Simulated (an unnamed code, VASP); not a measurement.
# Li2S: VASP beside the unnamed code

Wanted: the spread between two codes on one cell, functional and k mesh. The cell comes out of the VASP series on this material, whose earlier steps may have relaxed, scaled or displaced it; both programs get it as it stands.

Main program and level: unnamed code; plane waves, with VASP 6.6.1 beside it; relaxation of cell and atoms at r2SCAN.

### Step 1. The starting structure

The structure is cubic, space group Fm-3m (No. 225). The conventional cell has a = 5.678 Å, b = 5.678 Å, c = 5.678 Å, α = 90.00°, β = 90.00°, γ = 90.00°. Nearest to S lie 8 Li at 2.46 Å. Li has 4 S at 2.46 Å nearest. Farther neighbours and most contacts between anions are not listed.

### Step 2. The unnamed code: relaxation of cell and atoms, r2SCAN

The unnamed code runs on its default PAW (the set named soft_2) files.

The relaxed volume is the usual yardstick between codes: its relative difference is about their pressure difference at one cell divided by the bulk modulus.

The input, input.yaml:

```yaml
crystal:
  lattice:
    - [0.0, 2.8388210485, 2.8388210485]
    - [2.8388210485, 0.0, 2.8388210485]
    - [2.8388210485, 2.8388210485, 0.0]
  atoms:
    - { symbol: S, position: [0.0, 0.0, 0.0] }
    - { symbol: Li, position: [0.75, 0.75, 0.75] }
    - { symbol: Li, position: [0.25, 0.25, 0.25] }
hamiltonian:
  xc: r2scan
  pseudopotentials: { kind: paw }
kpoints:
  mp_grid: { grid: [12, 12, 12] }
scf:
  occupations: { method: methfessel_paxton, width: 0.15 }
relax:
  f_tol: 0.01
  max_steps: 60
  cell: { stress_tol: 0.05 }
output:
  forces: true
  stress: true
```

Started as:

```console
$ dft run input.yaml --threads 4 --pin off --max-ram 9216MiB --backend cpu --events-out ev --progress --plain --runs-dir out
```

Numbers of over 12 decimals in the logs are rounded to 6 here.

Log:

```text
Engine: dft, x86_64-unknown-linux-gnu
Pseudopotentials: kind: paw
Pseudopotential: S, paw, valence charge 6, recommended cutoff 500 eV (meta_gga), S.paw
Pseudopotential: Li, paw, valence charge 3, recommended cutoff 500 eV (meta_gga), Li.paw
Functional definition: r2SCAN
  parameter k0 = 0.174
  parameter k1 = 0.065
  parameter a1 = 4.9479
  exchange = r2scan_x(k0 = k0, k1 = k1, a1 = a1)
  correlation = r2scan_c
Crystal: 3 atoms, lattice volume = 45.756 Å³
Basis set: ecut = 500 eV, 1211 PW (Γ), exchange–correlation on 120×120×120 points (64 copies of the dense FFT grid, shifted against one another)
Bands: 10, of which v1, the nominal top of the filled ones, is band 6 counted from 1 (5 counted from 0)
Symmetry: 48 space group operations
Space group: Fm-3m (ITA 225), of the structure as read, at distance tolerance 3.6e-5 Å
k-points: 72 of 1728
Non-local potential: S, projectors of the file, l = 0: 2, l = 1: 2, l = 2: 2
Non-local potential: Li, projectors of the file, l = 0: 3, l = 1: 2, l = 2: 1
PAW form: soft (Blöchl's): semilocal exchange-correlation on the pseudo side does not see the compensation charge
PAW frozen core: S, regenerated for the run's functional (the file was generated under x = pbe(κ = 0.804, μ = 0.219515), c = pbe(β = 0.066725))
PAW one-centre angular grid: S, 302 points (default); XC on 160 Gauss nodes
PAW one-centre angular grid: Li, 302 points (default); XC on 327 of its mesh's 2665 points in the sphere
Initial density: superposition of atomic densities (neutral atoms: chi_scale 0, normalization atom), corrected by the library's trained network
Initial wavefunctions: pseudopotential atomic-orbital guess
Functional: x = r2scan, c = r2scan; τ floored in thin density (d = 2e-4 eV/Å³)
SCF iter   1: F=—  HF=-1320.550144 eV  |F-HF|=—  |Δ(HF+E_count)|=         —  Δρ=3.62e-3  dr2=2.92e-3  dr2_τ=6.99e-3  ethr=1.77e-3  ⟨swp⟩=5.1  Hψ=4573  notcnv=0
preconditioner: auto → none  [insulator: Δε(μ)=3.843 eV  Ē_g=11.802 eV  σ=0.150 eV  W_gap=1.00  n_scr=8 (ndim 8)  ℏωp=15.5 eV  f_vac=0.002  D(μ)=-0.00/eV (n_scr^D=0)  ε∞_Penn≈2.7]
SCF iter   2: F=—  HF=-1320.615421 eV  |F-HF|=—  |Δ(HF+E_count)|=   6.53e-2  S|Δr|=    0.00e0  Δρ=2.02e-3  dr2=1.19e-3  dr2_τ=2.95e-5  ethr=2.44e-5  ⟨swp⟩=2.0  Hψ=2016  notcnv=0
SCF iter   3: F=—  HF=-1320.615819 eV  |F-HF|=—  |Δ(HF+E_count)|=   3.98e-4  S|Δr|=    0.00e0  Δρ=3.64e-4  dr2=1.02e-4  dr2_τ=9.51e-6  ethr=9.95e-6  ⟨swp⟩=2.1  Hψ=945  notcnv=0
SCF iter   4: F=—  HF=-1320.615836 eV  |F-HF|=—  |Δ(HF+E_count)|=   1.64e-5  S|Δr|=    0.00e0  Δρ=8.46e-5  dr2=2.17e-6  dr2_τ=2.40e-7  ethr=8.49e-7  ⟨swp⟩=2.0  Hψ=948  notcnv=0
SCF iter   5: F=—  HF=-1320.615842 eV  |F-HF|=—  |Δ(HF+E_count)|=   6.18e-6  S|Δr|=    0.00e0  Δρ=3.72e-5  dr2=6.01e-7  dr2_τ=4.63e-8  ethr=1.81e-8  ⟨swp⟩=2.6  Hψ=1074  notcnv=0
SCF iter   6: F=-1320.615842 eV  HF=-1320.615842 eV  |F-HF|=2.57e-8  |Δ(HF+E_count)|=   4.74e-7  S|Δr|=    0.00e0  Δρ=1.14e-5  dr2=7.93e-8  dr2_τ=3.67e-9  ethr=8.33e-10  ⟨swp⟩=3.0  Hψ=2836  notcnv=0
SCF 1 converged in 6 iterations: F = -1320.615842 eV  dr2 = 7.93e-8
  greatest PAW one-centre occupation: 0.999 electrons in one spin orbital (limit 2), on the Li atom at site 2 (counted from 0), in its partial waves of l = 0
relax step   1: F+E_penalty+E_count = -1320.61584230 eV  Δ(F+E_penalty+E_count) = +0.000e0 eV  max|allowed force component| = 1.696e-17 eV/Å  Δτ_max = 0.0000 Å  P = +0.295 GPa  Ω = 45.756 Å³  (6 SCF iters, dr2 threshold 1.00e-7 eV, accepted)
[...]
relax step   2: F+E_penalty+E_count = -1320.61607546 eV  Δ(F+E_penalty+E_count) = -2.332e-4 eV  max|allowed force component| = 3.778e-17 eV/Å  Δτ_max = 0.0000 Å  P = +0.105 GPa  Ω = 45.957 Å³  energy of the carried Pulay correction = -1.799e-5 eV  (3 SCF iters, dr2 threshold 2.17e-7 eV, accepted)
[...]
relax step   3: F+E_penalty+E_count = -1320.61610252 eV  Δ(F+E_penalty+E_count) = -2.706e-5 eV  max|allowed force component| = 4.009e-17 eV/Å  Δτ_max = 0.0000 Å  P = +0.001 GPa  Ω = 46.070 Å³  energy of the carried Pulay correction = -2.797e-5 eV  (3 SCF iters, dr2 threshold 2.76e-8 eV, accepted)
[...]
relax step   4: F+E_penalty+E_count = -1320.61613180 eV  Δ(F+E_penalty+E_count) = -2.928e-5 eV  max|allowed force component| = 6.630e-17 eV/Å  Δτ_max = 0.0000 Å  P = +0.001 GPa  Ω = 46.070 Å³  stress off target by 9.49e-4 GPa  SCF on the basis re-selected at this cell (its energy is not comparable with the rows above)  (4 SCF iters)
basis re-selected at this cell: Δ(F+E_penalty+E_count) = -2.928e-5 eV, ΔP = +0.000 GPa vs the last step (what re-selecting the basis moved, of the pressure what is left beyond the Pulay correction that the steps carried, after the strain that the cell walked since its last selection, with what the two solves' SCF thresholds leave and, on support functions, any second-order correction that the steps lacked; it is no m [...]
SCF converged after 4 iterations
Stability not checked: this state was not tested for a lower state beside it, because cold or Methfessel-Paxton smearing, or corrected tetrahedra, fill the levels in a way that the test cannot read (fill_not_monotonic; see scf.lower_state_search)
Free energy (F): -1320.616132 eV
Harris-Foulkes:  -1320.616132 eV  (|F-HF|=2.73e-12)
Internal energy: -1320.616132 eV  (E = F + TS)
E sigma→0 (E₀):  -1320.616132 eV
Fermi energy:    4.032023 eV
Step filling:    the computed levels leave a gap of 3.8736 eV = 25.8 smearing widths at the electron count; against every level under it full and every level over it empty, smearing changes F+E_penalty+E_count by +5.77e-74 meV and its σ→0 estimate by -4.77e-72 meV
--- Per-component energies (eV) ---
  E_band       = -187.059934
  E_kinetic    = 152.809111
  E_local      = -368.273417  (includes V_loc(G=0)·N_el)
  E_nonlocal   = -38.376038
  E_hartree    = 112.156188
  E_xc         = -114.435209
  E_vxc        = -126.819391  (∫ρ·V_xc dr)
  E_paw        = -653.273008  (= ΣΔE_a)
  E_vpaw       = -37.083566  (= ΣTr[D̂ρ^β])
  E_aug_tail   = -0.000206  (compensation charges beyond the density's cutoff)
  E_vtau       = 6.371158  (kinetic-family band-sum trace: ∫τ·v_τ [+ j·A + Jᵃ·Aᵃ] dr)
  E_ewald      = -411.113786
  E_core_change = -0.109767  (= ΣΔE_core)
  E_smearing   = 0.000000  (= −TS)
  E_closure    = -0.000000  (closes the sum)
  Σ components = -1320.616132   (vs F -1320.616132, Δ=0.00e0)
--- Forces (eV/Å), atoms counted from 1 ---
  atom   1  S     -0.00000000     0.00000000     0.00000000
  atom   2  Li     0.00000000     0.00000000     0.00000000
  atom   3  Li    -0.00000000    -0.00000000     0.00000000
  max |Σ_I F_I| component: 2.08e-17 eV/Å
--- Stress (GPa, compression-positive) ---
        0.000949      -0.000000      -0.000000
       -0.000000       0.000949      -0.000000
       -0.000000       0.000000       0.000949
  P = ⅓ Tr σ = 0.0009 GPa (0.009 kbar)
--- Relaxed structure (3 steps of the walk, 3 accepted, 1 SCFs on fresh bases) ---
  F+E_penalty+E_count = -1320.61613180 eV   max|allowed force component| = 6.630e-17 eV/Å   (the final SCF, on the basis selected at the relaxed cell)
  cell:  # Å, volume = 46.0699 Å³
    - [0, 2.845307, 2.845307]
    - [2.845307, 0, 2.845307]
    - [2.845307, 2.845307, 0]
  atoms:
    - { symbol: S, position: [0, 0, 0] }
    - { symbol: Li, position: [0.75, 0.75, 0.75] }
    - { symbol: Li, position: [0.25, 0.25, 0.25] }
```

Run time: 2.7 s. Hardware: 4 threads of Intel Xeon Platinum 8488C (Sapphire Rapids), shared host; peak memory 0.56 GiB; 9 s of CPU time.

### Step 3. VASP: relaxation of cell and atoms, r2SCAN

The same cell, functional, mesh and smearing now go to VASP, with its own data sets and cutoff.

Lines of VASP's logs that name or quote its potential files are left out.

The input, INCAR:

```
SYSTEM = Li2S
PREC = Accurate
ENCUT = 650
EDIFF = 1E-06
NELM = 100
ISMEAR = 1
SIGMA = 0.15
LREAL = .FALSE.
ALGO = Normal
METAGGA = R2SCAN
LASPH = .TRUE.
NBANDS = 12
LORBIT = 11
LWAVE = .FALSE.
LCHARG = .FALSE.
KPAR = 4
IBRION = 2
NSW = 50
ISIF = 3
EDIFFG = -0.006
```

The input, POSCAR:

```
Li2S
1.0
    0.0000000000      2.8388210485      2.8388210485
    2.8388210485      0.0000000000      2.8388210485
    2.8388210485      2.8388210485      0.0000000000
S Li
1 2
Direct
    0.0000000000      0.0000000000      0.0000000000
    0.7500000000      0.7500000000      0.7500000000
    0.2500000000      0.2500000000      0.2500000000
```

The input, KPOINTS:

```
Automatic mesh
0
Gamma
12 12 12
0 0 0
```

PAW data sets: S and Li_sv (PBE family, release 64).

Started as:

```console
$ mpirun -np 4 vasp_std
```

Log:

```text
[banner, memory and clock lines left out]
running    4 mpi-ranks, on    1 nodes
 distrk:  each k-point on    1 cores,    4 groups
 distr:  one band on    1 cores,    1 groups

 POSCAR found type information on POSCAR S Li
 POSCAR found :  2 types and       3 ions
|                                                                             |
|               ----> ADVICE to this user running VASP <----                  |
|                                                                             |
|     You enforced a specific xc type in the INCAR file but a different       |
|     [... a line on the potential file left out ...]
|     I HOPE YOU KNOW WHAT YOU ARE DOING!                                     |
|                                                                             |

 LDA part: xc-table for (None), standard interpolation
 POSCAR, INCAR and KPOINTS ok, starting setup
 FFT: planning ... GRIDC
 FFT: planning ... GRID_SOFT
 FFT: planning ... GRID
 WAVECAR not read
 entering main loop
       N       E                     dE             d eps       ncg     rms          rms(c)
DAV:   1     0.450971454957E+02    0.45097E+02   -0.61949E+03  1728   0.116E+03
DAV:   2    -0.113942372828E+02   -0.56491E+02   -0.53480E+02  2152   0.225E+02
DAV:   3    -0.191742637460E+02   -0.77800E+01   -0.77335E+01  3204   0.563E+01
DAV:   4    -0.194219647466E+02   -0.24770E+00   -0.24749E+00  2416   0.131E+01
DAV:   5    -0.194275272366E+02   -0.55625E-02   -0.55621E-02  2680   0.161E+00    0.407E+00
DAV:   6    -0.173523726971E+02    0.20752E+01   -0.76575E-01  2424   0.633E+00    0.404E+00
DAV:   7    -0.173757182221E+02   -0.23346E-01   -0.23879E-01  1912   0.298E+00    0.201E+00
DAV:   8    -0.173823287748E+02   -0.66106E-02   -0.12604E-02  1956   0.985E-01    0.463E-01
DAV:   9    -0.173832336962E+02   -0.90492E-03   -0.34862E-03  1944   0.529E-01    0.338E-01
DAV:  10    -0.173832458678E+02   -0.12172E-04   -0.21667E-04  2648   0.129E-01    0.171E-01
DAV:  11    -0.173832852811E+02   -0.39413E-04   -0.27643E-04  1932   0.132E-01    0.263E-01
DAV:  12    -0.173832693387E+02    0.15942E-04   -0.66715E-05  2000   0.739E-02    0.135E-02
DAV:  13    -0.173832691459E+02    0.19278E-06   -0.15324E-06  2176   0.140E-02
   1 F= -.17383269E+02 E0= -.17383629E+02  d E =-.173833E+02
 curvature:   0.00 expect dE= 0.000E+00 dE for cont linesearch  0.000E+00
 trial: gam= 0.00000 g(F)=  0.657E-50 g(S)=  0.608E-05 ort = 0.000E+00 (trialstep = 0.100E+01)
 search vector abs. value=  0.608E-05
 reached required accuracy - stopping structural energy minimisation
```

OUTCAR, selected parts (step 3):

```text
ion  position               nearest neighbor table
   1  0.000  0.000  0.000-   2 2.46   2 2.46   2 2.46   2 2.46   3 2.46   3 2.46   3 2.46   3 2.46

  LATTYP: Found a face centered cubic cell.
 ALAT       =     5.6776420970

 Subroutine GETGRP returns: Found 48 space group operations
 (whereof 48 operations were pure point group operations)

The static configuration has the point symmetry O_h .

 Found     72 irreducible k-points:

   k-points           NKPTS =     72   k-points in BZ     NKDIM =     72   number of bands    NBANDS=     12

   dimension x,y,z NGX =    36 NGY =   36 NGZ =   36
   dimension x,y,z NGXF=    72 NGYF=   72 NGZF=   72

   ENCUT  =  650.0 eV  47.77 Ry    6.91 a.u.   8.35  8.35  8.35*2*pi/ulx,y,z

   NELECT =      12.0000    total number of electrons

 k-points in reciprocal lattice and weights: Automatic mesh
   0.00000000  0.00000000  0.00000000       0.001
   0.08333333  0.00000000  0.00000000       0.005
   0.16666667  0.00000000  0.00000000       0.005
   0.25000000  0.00000000  0.00000000       0.005
   0.33333333  0.00000000  0.00000000       0.005
   0.41666667  0.00000000  0.00000000       0.005
   0.50000000  0.00000000  0.00000000       0.002
   0.08333333  0.08333333  0.00000000       0.003
   0.16666667  0.08333333  0.00000000       0.014
[...]
-0.33333333  0.50000000  0.16666667       0.007
  -0.25000000  0.50000000  0.25000000       0.003

 average (electrostatic) potential at core
       1 -90.6965       2 -66.1475       3 -66.1475

 E-fermi :   1.2957

 k-point     1 :       0.0000    0.0000    0.0000
  band No.  band energies     occupation
    ...
      2     -44.2987      2.00000
      3     -10.2477      2.00000
      4       1.2564      1.42729
      5       1.2564      1.42729
      6       1.2564      1.42701
      7       6.3497      0.00000
      8       8.1682      0.00000
      9       8.1682      0.00000
     10       8.1685      0.00000
     11      13.0376      0.00000
    ...

 k-point     2 :       0.0833    0.0000    0.0000
  band No.  band energies     occupation
    ...
      2     -44.2992      2.00000
      3     -10.2212      2.00000
      4       0.9745      2.00987
      5       1.2152      1.77878
      6       1.2153      1.77860
      7       6.5583      0.00000
      8       8.2864      0.00000
      9       8.2867      0.00000
     10       8.3402      0.00000
     11      12.4960      0.00000
    ...

 k-point     3 :       0.1667    0.0000    0.0000
  band No.  band energies     occupation
    ...
      2     -44.3011      2.00000
      3     -10.1467      2.00000
      4       0.3151      2.00000
      5       1.1087      2.07078
      6       1.1088      2.07078
      7       6.9976      0.00000
      8       8.5561      0.00000
      9       8.5564      0.00000
     10       8.8218      0.00000
     11      11.8779      0.00000
    ...

  Total       -0.0112252     -0.0112252     -0.0112252      0.0000000      0.0000000     -0.0000000
  in kB       -0.3930630     -0.3930630     -0.3930630      0.0000000      0.0000000     -0.0000000
  external PRESSURE =      -0.3930630 kB  Pullay stress =       0.0000000 kB

  energy-cutoff  :      650.00
  volume of cell :       45.76
      direct lattice vectors                 reciprocal lattice vectors
     0.000000000  2.838821048  2.838821048    -0.176129454  0.176129454  0.176129454
     2.838821048  0.000000000  2.838821048     0.176129454 -0.176129454  0.176129454
     2.838821048  2.838821048  0.000000000     0.176129454  0.176129454 -0.176129454

 POSITION                                       TOTAL-FORCE (eV/Angst)
 -----------------------------------------------------------------------------------
      0.00000      0.00000      0.00000        -0.000000      0.000000     -0.000000
      4.25823      4.25823      4.25823         0.000000     -0.000000      0.000000
      1.41941      1.41941      1.41941         0.000000      0.000000     -0.000000
 -----------------------------------------------------------------------------------
    total drift:                                0.000000      0.000000      0.000000

  FREE ENERGIE OF THE ION-ELECTRON SYSTEM (eV)
  ---------------------------------------------------
  free  energy   TOTEN  =       -17.3832691459 eV

  energy  without entropy=      -17.3843472223  energy(sigma->0) =      -17.38362850

 reached required accuracy - stopping structural energy minimisation

 total charge
# of ion       s       p       d       tot
------------------------------------------
    1        1.290   2.528   0.000   3.819
    2        2.017   0.018   0.000   2.036
    3        2.017   0.018   0.000   2.036
--------------------------------------------------
tot          5.325   2.564   0.000   7.890

[... 3 further parts left out ...]
```

Methfessel-Paxton smearing is not meant for a cell with a gap.

### Step 4. Side by side

Known differences besides the PAW data sets themselves: VASP keeps PBE cores, the unnamed code makes them for the functional; both relaxations stop at a tolerance, which leaves soft axes loose, and VASP keeps its plane-wave basis; the cutoff is 500 eV in the unnamed code and 650 eV in VASP; the unnamed code adds a Pulay correction to the stress that steers its cell, VASP none. Total energies have different zeros and are not compared.

Both answers:

| quantity | unnamed code | VASP | difference |
| --- | --- | --- | --- |
| volume (Å³) | 46.07 | 45.76 | +0.69 % |
| edge a after relaxation, in the typed setting (Å) | 4.024 | 4.015 | +0.23 % |

The walks stopped with 0.00 GPa left in the unnamed code and -0.04 GPa in VASP; each walk ends within a tolerance, so the volume difference is uncertain by about these residues over the bulk modulus, most in soft cells.

### Step 5. What came out

```yaml
difference_in_volume_relaxation_of_cell_and_atoms_r2scan: 0.69 %
```

**Reading.** The difference in volume is 0.69 % (relaxation of cell and atoms, r2SCAN), within the 1.2 % picked in this series as the mark of a large difference, as far as the stopping tolerances let one tell. 1 further run on this material is not shown. How closely two codes agree says nothing of how well the functional describes the real material.

[Lines on the potential files, build, host, timing and source positions are cut from VASP's logs without a mark.]

[Logs are printed without paths, hosts, clocks, repeated set-up lines and the standing remarks that a program may print on its own settings, such as how far it seeks lower states.]

[Hosts, paths, dates, database ids (printed as entryN), source tags and the programs' standing remarks are cut or masked in the printed files.]
